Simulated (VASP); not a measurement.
**FeCo (Wairauite): input slips in a relaxation and what they do**

Some relaxations of FeCo (Wairauite) get a fault in the input on purpose. Which of them show, and how? The starting structure is a measured crystal structure from the Crystallography Open Database. The first relaxation on each setting starts from this cell expanded by 3 % in volume.

Calculated with VASP 6.6.1; Kohn-Sham DFT with plane waves and PAW; PBEsol.

**1. The starting structure**

Symmetry: Pm-3m, No. 221, cubic system. Conventional cell: a = 2.857 Å, b = 2.857 Å, c = 2.857 Å, α = 90.00°, β = 90.00°, γ = 90.00°. Nearest to Co lie 8 Fe at 2.47 Å. Fe has 8 Co at 2.47 Å nearest. Farther neighbours are not listed.

Coordinates:

```cif
data_structure
_symmetry_space_group_name_H-M 'Pm-3m'
_symmetry_Int_Tables_number 221
_cell_length_a 2.8570
_cell_length_b 2.8570
_cell_length_c 2.8570
_cell_angle_alpha 90.000
_cell_angle_beta 90.000
_cell_angle_gamma 90.000
_cell_volume 23.32
loop_
_atom_site_label
_atom_site_type_symbol
_atom_site_symmetry_multiplicity
_atom_site_Wyckoff_symbol
_atom_site_fract_x
_atom_site_fract_y
_atom_site_fract_z
_atom_site_occupancy
Co1 Co 1 a 0.00000 0.00000 0.00000 1
Fe1 Fe 1 b 0.50000 0.50000 0.50000 1
```

**2. Reference relaxation**

This run starts from the cell of an earlier relaxation, which isn't shown; the restart sets up the plane waves anew.

The input, INCAR:

```
SYSTEM = FeCo
PREC = Accurate
ENCUT = 450
EDIFF = 1E-06
NELM = 100
ISMEAR = 1
SIGMA = 0.15
LREAL = .FALSE.
ALGO = Normal
GGA = PS
NBANDS = 18
ISPIN = 2
MAGMOM = 2 3
LASPH = .TRUE.
LMAXMIX = 4
LORBIT = 11
LWAVE = .FALSE.
LCHARG = .FALSE.
KPAR = 4
IBRION = 2
NSW = 50
ISIF = 3
EDIFFG = -0.006
```

The input, POSCAR:

```
FeCo
1.0
    2.7977341008      0.0000000000      0.0000000000
    0.0000000000      2.7977341008      0.0000000000
    0.0000000000      0.0000000000      2.7977341008
Co Fe
1 1
Direct
    0.0000000000      0.0000000000      0.0000000000
    0.5000000000      0.5000000000      0.5000000000
```

The input, KPOINTS:

```
Automatic mesh
0
Gamma
16 16 16
0 0 0
```

PAW data sets: Co and Fe (PBE family, release 64).

Command:

```
$ mpirun -np 4 vasp_std
```

Log:

```text
[banner, memory and clock lines left out]
running    4 mpi-ranks, on    1 nodes
 distrk:  each k-point on    1 cores,    4 groups
 distr:  one band on    1 cores,    1 groups

 POSCAR found type information on POSCAR CoFe
 POSCAR found :  2 types and       2 ions
|                                                                             |
|               ----> ADVICE to this user running VASP <----                  |
|                                                                             |
|     You enforced a specific xc type in the INCAR file but a different       |
|     [... a line on the potential file left out ...]
|     I HOPE YOU KNOW WHAT YOU ARE DOING!                                     |
|                                                                             |

 LDA part: xc-table for (Slater+PW92), standard interpolation
 POSCAR, INCAR and KPOINTS ok, starting setup
 FFT: planning ... GRIDC
 FFT: planning ... GRID_SOFT
 FFT: planning ... GRID
 WAVECAR not read
 entering main loop
       N       E                     dE             d eps       ncg     rms          rms(c)
DAV:   1     0.736311373545E+02    0.73631E+02   -0.68614E+03 12568   0.111E+03
DAV:   2    -0.158054291905E+02   -0.89437E+02   -0.80594E+02 11962   0.209E+02
DAV:   3    -0.188437146299E+02   -0.30383E+01   -0.29639E+01 12984   0.504E+01
DAV:   4    -0.188878630997E+02   -0.44148E-01   -0.44115E-01 15370   0.504E+00
DAV:   5    -0.188888688790E+02   -0.10058E-02   -0.10057E-02 13266   0.664E-01    0.169E+01
DAV:   6    -0.169423366313E+02    0.19465E+01   -0.93183E+00 12676   0.605E+01    0.811E+00
DAV:   7    -0.170844049168E+02   -0.14207E+00   -0.26691E+00 14692   0.346E+01    0.102E+01
DAV:   8    -0.167525179182E+02    0.33189E+00   -0.20768E+00 14072   0.268E+01    0.470E+00
DAV:   9    -0.167249189571E+02    0.27599E-01   -0.84167E-02 17968   0.559E+00    0.199E+00
DAV:  10    -0.167098279931E+02    0.15091E-01   -0.76497E-03 18440   0.157E+00    0.430E-01
DAV:  11    -0.167097108369E+02    0.11716E-03   -0.86449E-04 16730   0.489E-01    0.181E-01
DAV:  12    -0.167097306540E+02   -0.19817E-04   -0.87417E-05 17228   0.168E-01    0.675E-02
DAV:  13    -0.167097266259E+02    0.40280E-05   -0.24347E-05 17802   0.883E-02    0.238E-02
DAV:  14    -0.167097265962E+02    0.29784E-07   -0.10443E-05 13094   0.587E-02    0.100E-02
DAV:  15    -0.167097267296E+02   -0.13346E-06   -0.20850E-06  7034   0.271E-02
   1 F= -.16709727E+02 E0= -.16709705E+02  d E =-.167097E+02  mag=     4.4402
 curvature:   0.00 expect dE= 0.000E+00 dE for cont linesearch  0.000E+00
 trial: gam= 0.00000 g(F)=  0.000E+00 g(S)=  0.744E-05 ort = 0.000E+00 (trialstep = 0.100E+01)
 search vector abs. value=  0.744E-05
 reached required accuracy - stopping structural energy minimisation
```

The job ended after 26 s (4 MPI ranks of Intel Xeon Platinum 8488C (Sapphire Rapids), shared host; peak memory 0.75 GiB; 93 s of CPU time).

Lines that name or quote the potential files are left out of all logs, and their timing lines are given in words.

Parts of OUTCAR (step 2):

```text
ion  position               nearest neighbor table
   1  0.000  0.000  0.000-   2 2.42   2 2.42   2 2.42   2 2.42   2 2.42   2 2.42   2 2.42   2 2.42

  LATTYP: Found a simple cubic cell.
 ALAT       =     2.7977341008

 Subroutine GETGRP returns: Found 48 space group operations
 (whereof 48 operations were pure point group operations)

The static configuration has the point symmetry O_h .

 Found    165 irreducible k-points:

   k-points           NKPTS =    165   k-points in BZ     NKDIM =    165   number of bands    NBANDS=     18

   dimension x,y,z NGX =    20 NGY =   20 NGZ =   20
   dimension x,y,z NGXF=    40 NGYF=   40 NGZF=   40

   ENCUT  =  450.0 eV  33.07 Ry    5.75 a.u.   4.84  4.84  4.84*2*pi/ulx,y,z

   NELECT =      17.0000    total number of electrons

 k-points in reciprocal lattice and weights: Automatic mesh
   0.00000000  0.00000000  0.00000000       0.000
   0.06250000  0.00000000  0.00000000       0.001
   0.12500000  0.00000000  0.00000000       0.001
   0.18750000  0.00000000  0.00000000       0.001
   0.25000000  0.00000000  0.00000000       0.001
   0.31250000  0.00000000  0.00000000       0.001
   0.37500000  0.00000000  0.00000000       0.001
   0.43750000  0.00000000  0.00000000       0.001
   0.50000000  0.00000000  0.00000000       0.001
[...]
0.50000000  0.50000000  0.43750000       0.001
   0.50000000  0.50000000  0.50000000       0.000

 average (electrostatic) potential at core
       1 -80.1482       2 -40.9622

 E-fermi :   8.5251

 spin component 1
 k-point     1 :       0.0000    0.0000    0.0000
  band No.  band energies     occupation
    ...
      7       6.5902      1.00000
      8       6.5903      1.00000
      9       7.7354      1.00000
     10       7.7354      1.00000
     11       7.7354      1.00000
     12      17.8779      0.00000
     13      17.8779      0.00000
     14      17.8779      0.00000
     15      23.6965      0.00000
     16      23.6965      0.00000
    ...

 k-point     2 :       0.0625    0.0000    0.0000
  band No.  band energies     occupation
    ...
      7       6.5548      1.00000
      8       6.6043      1.00000
      9       7.6682      1.00000
     10       7.6682      1.00000
     11       7.7116      1.00000
     12      17.2601      0.00000
     13      18.0325      0.00000
     14      18.0325      0.00000
     15      23.7212      0.00000
     16      24.1677      0.00000
    ...

 k-point     3 :       0.1250    0.0000    0.0000
  band No.  band energies     occupation
    ...
      7       6.4495      1.00000
      8       6.6454      1.00000
      9       7.4813      1.00000
     10       7.4813      1.00000
     11       7.6413      1.00000
     12      15.8751      0.00000
     13      18.4811      0.00000
     14      18.4811      0.00000
     15      23.7964      0.00000
     16      25.0235      0.00000
    ...

 k-point     4 :       0.1875    0.0000    0.0000
  band No.  band energies     occupation
    ...
      7       6.2778      1.00000
      8       6.7118      1.00000
      9       7.2104      1.00000
     10       7.2104      1.00000
     11       7.5275      1.00000
     12      14.2584      0.00000
     13      19.1857      0.00000
     14      19.1857      0.00000
     15      23.9259      0.00000
     16      25.6760      0.00000
    ...

 k-point     5 :       0.2500    0.0000    0.0000
  band No.  band energies     occupation
    ...
      7       6.0458      1.00000
      8       6.8029      1.00000
      9       6.8970      1.00000
     10       6.8970      1.00000
     11       7.3749      1.00000
     12      12.6379      0.00000
     13      20.1009      0.00000
     14      20.1009      0.00000
     15      24.1157      0.00000
     16      26.1039      0.00000
    ...

 k-point     6 :       0.3125    0.0000    0.0000
  band No.  band energies     occupation
    ...
      7       5.8654      1.00000
      8       6.5773      1.00000
      9       6.5773      1.00000
     10       6.9249      1.00000
     11       7.1898      1.00000
     12      11.1202     -0.00000
     13      21.1852      0.00000
     14      21.1852      0.00000
     15      24.3738      0.00000
     16      26.4627      0.00000
    ...

  Total       -0.0101384     -0.0101384     -0.0101384      0.0000000      0.0000000      0.0000000
  in kB       -0.7417535     -0.7417535     -0.7417535      0.0000000      0.0000000      0.0000000
  external PRESSURE =      -0.7417535 kB  Pullay stress =       0.0000000 kB

  energy-cutoff  :      450.00
  volume of cell :       21.90
      direct lattice vectors                 reciprocal lattice vectors
     2.797734101  0.000000000  0.000000000     0.357432109  0.000000000  0.000000000
     0.000000000  2.797734101  0.000000000     0.000000000  0.357432109  0.000000000
     0.000000000  0.000000000  2.797734101     0.000000000  0.000000000  0.357432109

 POSITION                                       TOTAL-FORCE (eV/Angst)
 -----------------------------------------------------------------------------------
      0.00000      0.00000      0.00000         0.000000      0.000000      0.000000
      1.39887      1.39887      1.39887         0.000000      0.000000      0.000000
 -----------------------------------------------------------------------------------
    total drift:                               -0.000000      0.000000     -0.000000

  FREE ENERGIE OF THE ION-ELECTRON SYSTEM (eV)
  ---------------------------------------------------
  free  energy   TOTEN  =       -16.7097267296 eV

  energy  without entropy=      -16.7096607685  energy(sigma->0) =      -16.70970474

 reached required accuracy - stopping structural energy minimisation

 total charge
# of ion       s       p       d       tot
------------------------------------------
    1        0.504   0.554   7.268   8.326
    2        0.495   0.573   6.195   7.263
--------------------------------------------------
tot          0.999   1.127  13.463  15.589

 magnetization (x)
# of ion       s       p       d       tot
------------------------------------------
    1       -0.010  -0.047   1.789   1.733
    2       -0.002  -0.040   2.736   2.694
--------------------------------------------------
tot         -0.012  -0.086   4.526   4.428

[... 6 further parts left out ...]
```

The PAW data sets were made with PBE, which is usual practice but a small mismatch for other functionals. The run keeps the 48 symmetry operations of its start, so it cannot find a distortion of lower symmetry.

The reference relaxation ends at 10.949 Å³ an atom.

**3. Relaxation with an ionic step far too long**

A slip made on purpose: an ionic step far too long. Against step 2 the input has IBRION = 1 and POTIM = 2 (also changed: NELM and NSW).

INCAR, as its differences from that of step 2:

```diff
@@ -4,3 +4,3 @@
 EDIFF = 1E-06
-NELM = 100
+NELM = 60
 ISMEAR = 1
@@ -19,5 +19,6 @@
 KPAR = 4
-IBRION = 2
-NSW = 50
+IBRION = 1
+NSW = 30
 ISIF = 3
 EDIFFG = -0.006
+POTIM = 2
```

The input, POSCAR:

```
FeCo
1.0
    2.8852889685      0.0000000000      0.0000000000
    0.0000000000      2.8852889685      0.0000000000
    0.0000000000      0.0000000000      2.8852889685
Co Fe
1 1
Direct
    0.0000000000      0.0000000000      0.0000000000
    0.5000000000      0.5000000000      0.5000000000
```

KPOINTS is that of step 2.

Command:

```
$ mpirun -np 4 vasp_std
```

Log:

```text
[banner, memory and clock lines left out]
running    4 mpi-ranks, on    1 nodes
[...]
[... a notice as in an earlier step ...]

 LDA part: xc-table for (Slater+PW92), standard interpolation
 POSCAR, INCAR and KPOINTS ok, starting setup
[...]
entering main loop
       N       E                     dE             d eps       ncg     rms          rms(c)
DAV:   1     0.737818897867E+02    0.73782E+02   -0.68669E+03 12336   0.108E+03
DAV:   2    -0.158002726123E+02   -0.89582E+02   -0.80427E+02 11966   0.206E+02
DAV:   3    -0.188047543479E+02   -0.30045E+01   -0.29285E+01 12908   0.499E+01
DAV:   4    -0.188492071953E+02   -0.44453E-01   -0.44418E-01 15292   0.503E+00
[...]
DAV:  12    -0.165945280837E+02   -0.14206E-04   -0.10225E-04 17866   0.181E-01    0.655E-02
DAV:  13    -0.165945264911E+02    0.15926E-05   -0.25615E-05 18262   0.768E-02    0.241E-02
DAV:  14    -0.165945255748E+02    0.91631E-06   -0.75054E-06 11276   0.441E-02
   1 F= -.16594526E+02 E0= -.16594991E+02  d E =-.165945E+02  mag=     4.5836
[... from here on, the cycles between the ionic steps are left out ...]
   2 F= -.39903064E+01 E0= -.39909731E+01  d E =0.126042E+02  mag=     0.0003
   3 F= -.15529374E+02 E0= -.15526464E+02  d E =-.115391E+02  mag=    -0.0004
   4 F= -.15737216E+02 E0= -.15734583E+02  d E =-.207842E+00  mag=    -0.0018
   5 F= -.15810405E+02 E0= -.15808228E+02  d E =-.731892E-01  mag=    -0.0012
   6 F= -.15811958E+02 E0= -.15809723E+02  d E =-.155275E-02  mag=    -0.0014
 BRION: g(F)=  0.262E-62 g(S)=  0.348E-05 retain N=  1 mean eig= 0.10
 eig:   0.104
 reached required accuracy - stopping structural energy minimisation
```

Elapsed: 2.8 min, on 4 MPI ranks; peak memory 0.84 GiB.

Parts of OUTCAR (step 3):

```text
  Total        0.0034690      0.0034690      0.0034690      0.0000000      0.0000000      0.0000000
  in kB        0.2759408      0.2759408      0.2759408      0.0000000      0.0000000      0.0000000
  external PRESSURE =       0.2759408 kB  Pullay stress =       0.0000000 kB

 POSITION                                       TOTAL-FORCE (eV/Angst)
 -----------------------------------------------------------------------------------
     -0.00000     -0.00000     -0.00000         0.000000      0.000000      0.000000
      1.36041      1.36041      1.36041        -0.000000     -0.000000      0.000000
 -----------------------------------------------------------------------------------
    total drift:                               -0.000000      0.000000     -0.000000

  FREE ENERGIE OF THE ION-ELECTRON SYSTEM (eV)
  ---------------------------------------------------
  free  energy   TOTEN  =       -15.8119575592 eV

  energy  without entropy=      -15.8052539790  energy(sigma->0) =      -15.80972303

 magnetization (x)
# of ion       s       p       d       tot
------------------------------------------
    1        0.000   0.000   0.002   0.002
    2       -0.000  -0.000  -0.003  -0.003
--------------------------------------------------
tot          0.000   0.000  -0.001  -0.001

[... 2 parts as in an earlier step ...]

[... 2 further parts left out ...]
[key lines of the parts left out:]
E-fermi :   9.0100
```

With an ionic step far too long the cell ends at 10.071 Å³ an atom, -8.02 % from the reference, with the moments of the reference lost.

**4. Relaxation with a loose electronic threshold**

A slip made on purpose: a loose electronic threshold. Against step 2 the input has EDIFF = 0.01 (also changed: NELM and NSW).

INCAR, as its differences from that of step 3:

```diff
@@ -3,3 +3,3 @@
 ENCUT = 450
-EDIFF = 1E-06
+EDIFF = 0.01
 NELM = 60
@@ -19,3 +19,3 @@
 KPAR = 4
-IBRION = 1
+IBRION = 2
 NSW = 30
@@ -23,2 +23 @@
 EDIFFG = -0.006
-POTIM = 2
```

POSCAR is that of step 3.

KPOINTS is that of step 3.

Command:

```
$ mpirun -np 4 vasp_std
```

Log:

```text
[... set-up lines as in an earlier step ...]
 entering main loop
       N       E                     dE             d eps       ncg     rms          rms(c)
[... 4 cycles as in an earlier step ...]
DAV:   5    -0.188502008136E+02   -0.99362E-03   -0.99356E-03 12722   0.649E-01    0.155E+01
DAV:   6    -0.169128090385E+02    0.19374E+01   -0.10939E+01 12632   0.639E+01    0.915E+00
DAV:   7    -0.166826412140E+02    0.23017E+00   -0.15629E+00 13428   0.241E+01    0.622E+00
DAV:   8    -0.167212032494E+02   -0.38562E-01   -0.12684E+00 14282   0.218E+01    0.590E+00
DAV:   9    -0.166087816003E+02    0.11242E+00   -0.37689E-01 15704   0.127E+01    0.182E+00
DAV:  10    -0.165947861039E+02    0.13995E-01   -0.11832E-02 17786   0.166E+00    0.457E-01
DAV:  11    -0.165944907680E+02    0.29534E-03   -0.83393E-04  7620   0.609E-01
   1 F= -.16594491E+02 E0= -.16594956E+02  d E =-.165945E+02  mag=     4.5801
[... from here on, the cycles between the ionic steps are left out ...]
   2 F= -.16563207E+02 E0= -.16563311E+02  d E =0.312840E-01  mag=     4.2942
   3 F= -.16709640E+02 E0= -.16709616E+02  d E =-.115149E+00  mag=     4.4416
   5 F= -.16474959E+02 E0= -.16474738E+02  d E =0.238057E+00  mag=     4.2323
   7 F= -.16668959E+02 E0= -.16669076E+02  d E =0.440576E-01  mag=     4.3699
   9 F= -.16698595E+02 E0= -.16698675E+02  d E =0.144218E-01  mag=     4.3937
  11 F= -.16704932E+02 E0= -.16704966E+02  d E =0.808476E-02  mag=     4.4006
  13 F= -.16676102E+02 E0= -.16676223E+02  d E =0.288292E-01  mag=     4.3719
  15 F= -.16695535E+02 E0= -.16695605E+02  d E =0.939619E-02  mag=     4.3783
  17 F= -.16692250E+02 E0= -.16692322E+02  d E =0.126812E-01  mag=     4.3803
  19 F= -.16688517E+02 E0= -.16688635E+02  d E =0.373304E-02  mag=     4.3797
  21 F= -.16688163E+02 E0= -.16688269E+02  d E =0.408770E-02  mag=     4.3811
  23 F= -.16688196E+02 E0= -.16688302E+02  d E =0.405438E-02  mag=     4.3811
  25 F= -.16688202E+02 E0= -.16688307E+02  d E =0.404888E-02  mag=     4.3812
  27 F= -.16688203E+02 E0= -.16688308E+02  d E =0.404787E-02  mag=     4.3812
  29 F= -.16688203E+02 E0= -.16688308E+02  d E =0.404768E-02  mag=     4.3812
  30 F= -.16688203E+02 E0= -.16688308E+02  d E =0.404766E-02  mag=     4.3812
[...]
opt :   0.0000  next Energy=   -16.692250 (dE=-0.234E-08)
```

Elapsed: 3.5 min, on 4 MPI ranks; peak memory 0.84 GiB.

From OUTCAR (step 4):

```text
  Total        1.2189816      1.2189816      1.2189816      0.0000000      0.0000000      0.0000000
  in kB       92.6538937     92.6538937     92.6538937      0.0000000      0.0000000      0.0000000
  external PRESSURE =      92.6538937 kB  Pullay stress =       0.0000000 kB

 POSITION                                       TOTAL-FORCE (eV/Angst)
 -----------------------------------------------------------------------------------
      0.00000      0.00000     -0.00000         0.000000      0.000000      0.000000
      1.38118      1.38118      1.38118        -0.000000     -0.000000      0.000000
 -----------------------------------------------------------------------------------
    total drift:                               -0.000000      0.000000     -0.000000

  FREE ENERGIE OF THE ION-ELECTRON SYSTEM (eV)
  ---------------------------------------------------
  free  energy   TOTEN  =       -16.6882027887 eV

  energy  without entropy=      -16.6885196745  energy(sigma->0) =      -16.68830842

 magnetization (x)
# of ion       s       p       d       tot
------------------------------------------
    1       -0.009  -0.046   1.772   1.717
    2       -0.003  -0.040   2.683   2.640
--------------------------------------------------
tot         -0.012  -0.086   4.455   4.357

[... 1 part as in an earlier step ...]

[... 2 further parts left out ...]
[key lines of the parts left out:]
E-fermi :   8.9924
```

Logs of long relaxations may skip ionic steps without a mark.

The relaxation used up its 30 ionic steps (NSW) before forces and stress met EDIFFG.

(Part 1 of 2 ends here.)

[Lines on the potential files, build, host, timing and source positions are cut from VASP's logs without a mark.]

[Logs are printed without paths, hosts, clocks, repeated set-up lines and the standing remarks that a program may print on its own settings, such as how far it seeks lower states.]

[Hosts, paths, dates, database ids (printed as entryN), source tags and the programs' standing remarks are cut or masked in the printed files.]
